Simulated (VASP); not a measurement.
# CaMoO4 (powellite) with optB86b-vdW: from relaxation to properties, part 2 of 2

How well does optB86b-vdW reproduce what experiment finds for CaMoO4 (powellite)? The cell is relaxed first, and properties follow on it. The start is a cell from a database of measured crystal structures.

VASP 6.6.1, plane waves and PAW; the level of theory is named at each step.

So far, least gap on mesh and path (eV): step 4 (band structure (optB86b-vdW)) 3.32. The relaxed cell has a = 5.230, c = 11.378 Å (conventional setting).

## (7) Independent-particle dielectric function (optB86b-vdW)

LOPTICS sums transitions from filled to empty bands. The mesh is finer than in the run before. NBANDS is raised for it.

File INCAR:

```
SYSTEM = CaMoO4
PREC = Accurate
ENCUT = 520
EDIFF = 1E-06
NELM = 100
ISMEAR = 0
SIGMA = 0.05
LREAL = .FALSE.
ALGO = Normal
GGA = MK
AGGAC = 0
LUSE_VDW = .TRUE.
PARAM1 = 0.1234
PARAM2 = 1
LASPH = .TRUE.
NBANDS = 144
LORBIT = 11
LWAVE = .FALSE.
LCHARG = .FALSE.
KPAR = 8
LOPTICS = .TRUE.
NEDOS = 1500
CSHIFT = 0.1
```

File POSCAR:

```
CaMoO4
1.0
   -5.2301468654      0.0000000086      0.0000000000
    0.0000000086      5.2301468654      0.0000000000
    2.6150734284     -2.6150734370     -5.6891404778
Ca Mo O
2 2 8
Direct
    0.7500000000      0.2500000000      0.5000000000
    0.0000000000      0.0000000000      0.0000000000
    0.2500000000      0.7500000000      0.5000000000
    0.5000000000      0.5000000000      0.0000000000
    0.0128795633      0.9081508655      0.3292193516
    0.6581508655      0.5663397883      0.8292193516
    0.3163397883      0.4210684861      0.3292193516
    0.1710684861      0.2628795633      0.8292193516
    0.7371204367      0.3418491345      0.1707806484
    0.0918491345      0.6836602117      0.6707806484
    0.4336602117      0.8289315139      0.1707806484
    0.5789315139      0.9871204367      0.6707806484
```

File KPOINTS:

```
Automatic mesh
0
Gamma
8 8 8
0 0 0
```

Potentials, in the order of the species: Ca_sv, Mo_sv and O (PBE family, release 64).

Command:

```sh
> mpirun -np 8 vasp_std
```

It took 10 min on 8 MPI ranks of AMD EPYC 7R43, shared host; peak memory 19 GiB; 83 min of CPU time.

These are independent-particle spectra without excitons or local fields, and fine structure depends on the mesh and on CSHIFT.

Numbers from this step:

```yaml
bands: 144
irreducible_k_points: 78
fermi_energy: 2.582 eV
pressure: 0.04451 GPa
```

Imaginary dielectric function against photon energy; read off at these points:

```tsv
photon energy (eV)	xx	zz
0.00	0	0
0.50	0.0110	0.00973
1.00	0.0235	0.0208
1.50	0.0393	0.0348
2.00	0.0622	0.0552
2.50	0.101	0.0899
3.00	0.190	0.167
3.50	0.605	0.476
4.00	4.84	4.49
4.22	6.14	6.57
4.50	6.93	5.82
5.00	4.97	3.98
5.50	3.96	3.07
6.00	3.76	3.52
6.50	4.10	3.64
7.00	6.25	4.59
7.27	8.05	5.38
7.50	7.49	5.38
8.00	6.77	5.21
8.50	4.55	5.77
9.00	3.52	5.75
9.50	3.78	3.87
10.00	3.16	3.03
10.50	2.26	2.43
11.00	1.60	1.90
11.50	1.42	1.33
12.00	1.20	1.49
12.50	1.23	1.56
13.00	1.08	1.32
13.50	1.02	1.17
14.00	0.945	0.955
14.50	0.969	0.987
15.00	1.06	1.08
15.50	1.04	1.16
16.00	1.09	1.10
16.50	1.19	0.964
17.00	1.17	1.09
17.50	1.06	1.19
18.00	1.06	1.19
18.50	1.17	1.45
19.00	1.25	1.37
19.50	1.66	1.82
19.62	1.80	1.81
20.00	1.48	1.25
20.50	1.14	1.12
21.00	1.12	1.24
21.50	1.11	1.13
22.00	1.10	0.917
22.50	1.06	0.896
23.00	0.832	0.797
23.50	0.864	0.718
24.00	0.930	0.941
24.50	0.926	0.836
```

Table of real dielectric function by photon energy:

```tsv
photon energy (eV)	xx	zz
0	5.25	4.92
1	5.36	5.02
2	5.76	5.38
3	6.85	6.34
4	9.79	9.59
5	3.85	3.01
6	4.07	4.30
7	5.51	4.22
8	-7.9e-4	2.18
9	-0.0353	0.0825
10	-0.928	-0.872
11	-0.555	-0.677
12	0.126	0.255
13	0.362	0.326
14	0.689	0.608
15	0.904	0.930
16	1.05	0.832
17	0.903	1.10
18	1.07	1.13
19	1.15	1.06
20	0.463	0.401
21	0.693	0.656
22	0.691	0.595
23	0.686	0.614
24	0.832	0.875
```

The mean of ε2 over directions passes 5 % of its top at 3.36 eV, against a least direct gap of 3.32 eV on this mesh, so absorption sets in close to the direct gap.

## (8) Bands along the symmetry lines (optB86b-vdW + SOC)

This step: optB86b-vdW, spin-orbit coupling; plane waves and PAW (Ca_sv, Mo_sv, O) (VASP 6.6.1).

Levels along the symmetry lines show where the bands peak and cross; KPOINTS_OPT computes them in the converged potential. Spin-orbit coupling needs spinors and the noncollinear program, where each band holds one electron.

INCAR: that of step 7 with these lines changed.

```diff
@@ -15,3 +15,8 @@
 LASPH = .TRUE.
-NBANDS = 144
+LNONCOLLINEAR = .TRUE.
+MAGMOM = 0 0 0 0 0 0 0 0 0 0 0 0 0 0 0 0 0 0 0 0 0 0 0 0 0 0 0 0 0 0 0 0 0 0 0 0
+NBANDS = 120
+GGA_COMPAT = .FALSE.
+LSORBIT = .TRUE.
+LMAXMIX = 4
 LORBIT = 11
@@ -20,4 +25 @@
 KPAR = 8
-LOPTICS = .TRUE.
-NEDOS = 1500
-CSHIFT = 0.1
```

POSCAR is that of step 7.

File KPOINTS:

```
Automatic mesh
0
Gamma
5 5 5
0 0 0
```

File KPOINTS_OPT:

```
Line mode
12
Line-mode
Reciprocal
  0.00000000   0.00000000   0.00000000 GAMMA
 -0.50000000   0.50000000   0.00000000 X

 -0.50000000   0.50000000   0.00000000 X
 -0.39435609   0.60564391  -0.10564391 Y

 -0.39435609   0.60564391  -0.10564391 Y
  0.00000000   0.60564391  -0.30282195 S

  0.00000000   0.60564391  -0.30282195 S
  0.00000000   0.00000000   0.00000000 GAMMA

  0.00000000   0.00000000   0.00000000 GAMMA
  0.00000000   0.00000000   0.50000000 Z

  0.00000000   0.00000000   0.50000000 Z
  0.00000000   0.39435609   0.30282195 S1

  0.00000000   0.39435609   0.30282195 S1
  0.00000000   0.50000000   0.00000000 N

  0.00000000   0.50000000   0.00000000 N
 -0.50000000   0.50000000   0.25000000 P

 -0.50000000   0.50000000   0.25000000 P
 -0.39435609   0.39435609   0.50000000 Y1

 -0.39435609   0.39435609   0.50000000 Y1
  0.00000000   0.00000000   0.50000000 Z

 -0.50000000   0.50000000   0.00000000 X
 -0.50000000   0.50000000   0.25000000 P
```

Command:

```sh
> mpirun -np 8 vasp_ncl
```

Elapsed: 27 min, on 8 MPI ranks; peak memory 12 GiB.

This step gave:

```
SCF cycles                        : 16
bands                             : 120
irreducible k-points              : 21
free energy (TOTEN)               : -74.0090 eV
Fermi energy                      : 2.744 eV
pressure                          : 0.04112 GPa
least gap on mesh and path        : 3.307 eV
least direct gap on mesh and path : 3.307 eV
```

On-site spin-orbit energy by atom:

```tsv
atom	on-site spin-orbit energy (eV)
Ca1	-0.006
Ca2	-0.006
Mo3	-0.186
Mo4	-0.186
O5	0.000
O6	0.000
O7	0.000
O8	0.000
O9	0.000
O10	0.000
O11	0.000
O12	0.000
```

The electronic bands at the labelled points (eV, zero at the valence-band top; v1 is the highest filled band, c1 the lowest empty one):

```tsv
point	v4	v3	v2	v1	c1	c2	c3	c4
Γ	-0.01	-0.01	0.00	0.00	3.31	3.31	3.73	3.73
0.55 of the way	-0.42	-0.42	-0.21	-0.21	3.51	3.51	3.84	3.84
X	-0.45	-0.45	-0.45	-0.45	3.59	3.59	3.59	3.59
0.55 of the way	-0.44	-0.44	-0.40	-0.40	3.56	3.56	3.64	3.64
Y	-0.41	-0.41	-0.34	-0.34	3.56	3.56	3.69	3.69
0.55 of the way	-0.34	-0.34	-0.18	-0.18	3.66	3.66	3.74	3.74
S	-0.32	-0.32	-0.14	-0.14	3.69	3.69	3.73	3.73
0.55 of the way	-0.22	-0.22	-0.19	-0.19	3.47	3.47	3.82	3.82
Γ	-0.01	-0.01	0.00	0.00	3.31	3.31	3.73	3.73
0.55 of the way	-0.05	-0.05	-0.04	-0.04	3.37	3.37	3.66	3.66
Z	-0.06	-0.06	-0.06	-0.06	3.52	3.52	3.52	3.52
0.45 of the way	-0.16	-0.16	-0.07	-0.07	3.58	3.58	3.60	3.60
S1	-0.32	-0.32	-0.14	-0.14	3.69	3.69	3.73	3.73
0.45 of the way	-0.32	-0.32	-0.21	-0.21	3.67	3.67	3.78	3.78
N	-0.33	-0.33	-0.27	-0.27	3.66	3.66	3.81	3.81
0.55 of the way	-0.40	-0.40	-0.30	-0.30	3.58	3.58	3.74	3.74
P	-0.49	-0.49	-0.48	-0.48	3.59	3.59	3.59	3.59
0.45 of the way	-0.47	-0.47	-0.42	-0.42	3.56	3.56	3.63	3.63
Y1	-0.41	-0.41	-0.34	-0.34	3.56	3.56	3.69	3.69
0.45 of the way	-0.22	-0.22	-0.18	-0.18	3.58	3.58	3.73	3.73
Z	-0.06	-0.06	-0.06	-0.06	3.52	3.52	3.52	3.52
jump to X	-0.45	-0.45	-0.45	-0.45	3.59	3.59	3.59	3.59
0.45 of the way	-0.47	-0.47	-0.46	-0.46	3.59	3.59	3.59	3.59
P	-0.49	-0.49	-0.48	-0.48	3.59	3.59	3.59	3.59
```

Of the projections kept (Ca, Mo, O), the largest for each band there; the rest of the weight can lie on other orbitals:

```tsv
point	v4	v3	v2	v1	c1	c2	c3	c4
Γ	O 0.97	O 0.97	O 0.97	O 0.97	Mo 0.78	Mo 0.78	Mo 0.76	Mo 0.76
X	O 0.94	O 0.94	O 0.94	O 0.94	Mo 0.67	Mo 0.67	Mo 0.67	Mo 0.67
Y	O 0.94	O 0.94	O 0.95	O 0.95	Mo 0.67	Mo 0.67	Mo 0.67	Mo 0.67
S	O 0.94	O 0.94	O 0.96	O 0.96	Mo 0.71	Mo 0.71	Mo 0.67	Mo 0.67
Γ	O 0.97	O 0.97	O 0.97	O 0.97	Mo 0.78	Mo 0.78	Mo 0.76	Mo 0.76
Z	O 0.96	O 0.96	O 0.96	O 0.96	Mo 0.73	Mo 0.73	Mo 0.73	Mo 0.73
```

The gap moves by -0.01 eV against optB86b-vdW, which ran on another mesh.

On this path the gap is direct, 3.31 eV, with the valence top at Γ and the conduction bottom at Γ.

## (9) Outcome

```
relaxed volume                                             : 12.97 Å³/atom
relaxed conventional cell a, b, c                          : 5.230, 5.230, 11.378 Å
space group after relaxing, within 0.02 Å                  : I4_1/a (No. 88)
band gap                                                   : 3.32 eV, direct
gap among the points of the DOS mesh alone, an upper bound : 3.32 eV
highest zone-centre mode                                   : 863 cm⁻¹
strongest peak of ε2, mean over directions                 : 7.27 eV
ε1 at zero frequency, no local fields, mean                : 5.14
band gap (optB86b-vdW + SOC)                               : 3.31 eV, direct
```

With optB86b-vdW, CaMoO4 (powellite) relaxes to 12.97 Å³/atom in space group I4_1/a (held by the symmetry of the run) and has a direct gap of 3.32 eV. Against the listed cell the volume lies -0.2 % (a +0.1 %, c -0.4 %). Band structure (optB86b-vdW): On this path the gap is direct, 3.32 eV, with the valence top at Γ and the conduction bottom at Γ. Vibrations at Γ (optB86b-vdW): The highest mode saved in this list at Γ, 863.4 cm⁻¹, is mostly motion of O (100 % of the kinetic energy). Bands along the symmetry lines (optB86b-vdW + SOC): On this path the gap is direct, 3.31 eV, with the valence top at Γ and the conduction bottom at Γ. Semilocal functionals usually underestimate gaps. Modes at Γ alone can't show that the crystal is stable at other wave vectors, and the LO-TO splitting is not included. No search among competing phases was made, and a listed structure need not be the one stable at ambient conditions. All values are for a static lattice at zero temperature.

Comparison with the measured values:

```
                  quantity  measured      optB86b-vdW  optB86b-vdW, spin-orbit coupling
    lattice constant a (Å)     5.224   5.230 (+0.1 %)                                 -
    lattice constant c (Å)    11.427  11.378 (-0.4 %)                                 -
band gap (direct gap) (eV)       4.5  3.32 (-1.18 eV)                   3.31 (-1.19 eV)
```

Measured values from arxiv:1709.09825 (2017).

Verdict: The lattice constant a is off by +0.1 %: good agreement. The lattice constant c is off by -0.4 %: good agreement. For the band gap, of the levels listed nearest comes optB86b-vdW (-1.18 eV, a clear miss) and farthest optB86b-vdW, spin-orbit coupling (-1.19 eV, a clear miss). Local and semilocal functionals usually give gaps below the measured ones. An optical gap can lie under the band gap by the exciton's binding. Zero-point and thermal motion shift the measured gap. The grades are ours: good and fair within 0.7 and 1.5 % for the lattice constant a and 0.8 and 2 % for the lattice constant c. Zero-point motion and thermal expansion are not in the computed lattice constants.

[Lines on the potential files, build, host, timing and source positions are cut from VASP's logs without a mark.]

[Logs are printed without paths, hosts, clocks, repeated set-up lines and the standing remarks that a program may print on its own settings, such as how far it seeks lower states.]

[Hosts, paths, dates, database ids (printed as entryN), source tags and the programs' standing remarks are cut or masked in the printed files.]

[A measured line is paired with the nearest computed mode of its activity, which favours agreement.]

[In band tables of VASP the shares of atoms and orbitals are scaled to a sum of 1 inside the atoms' spheres.]
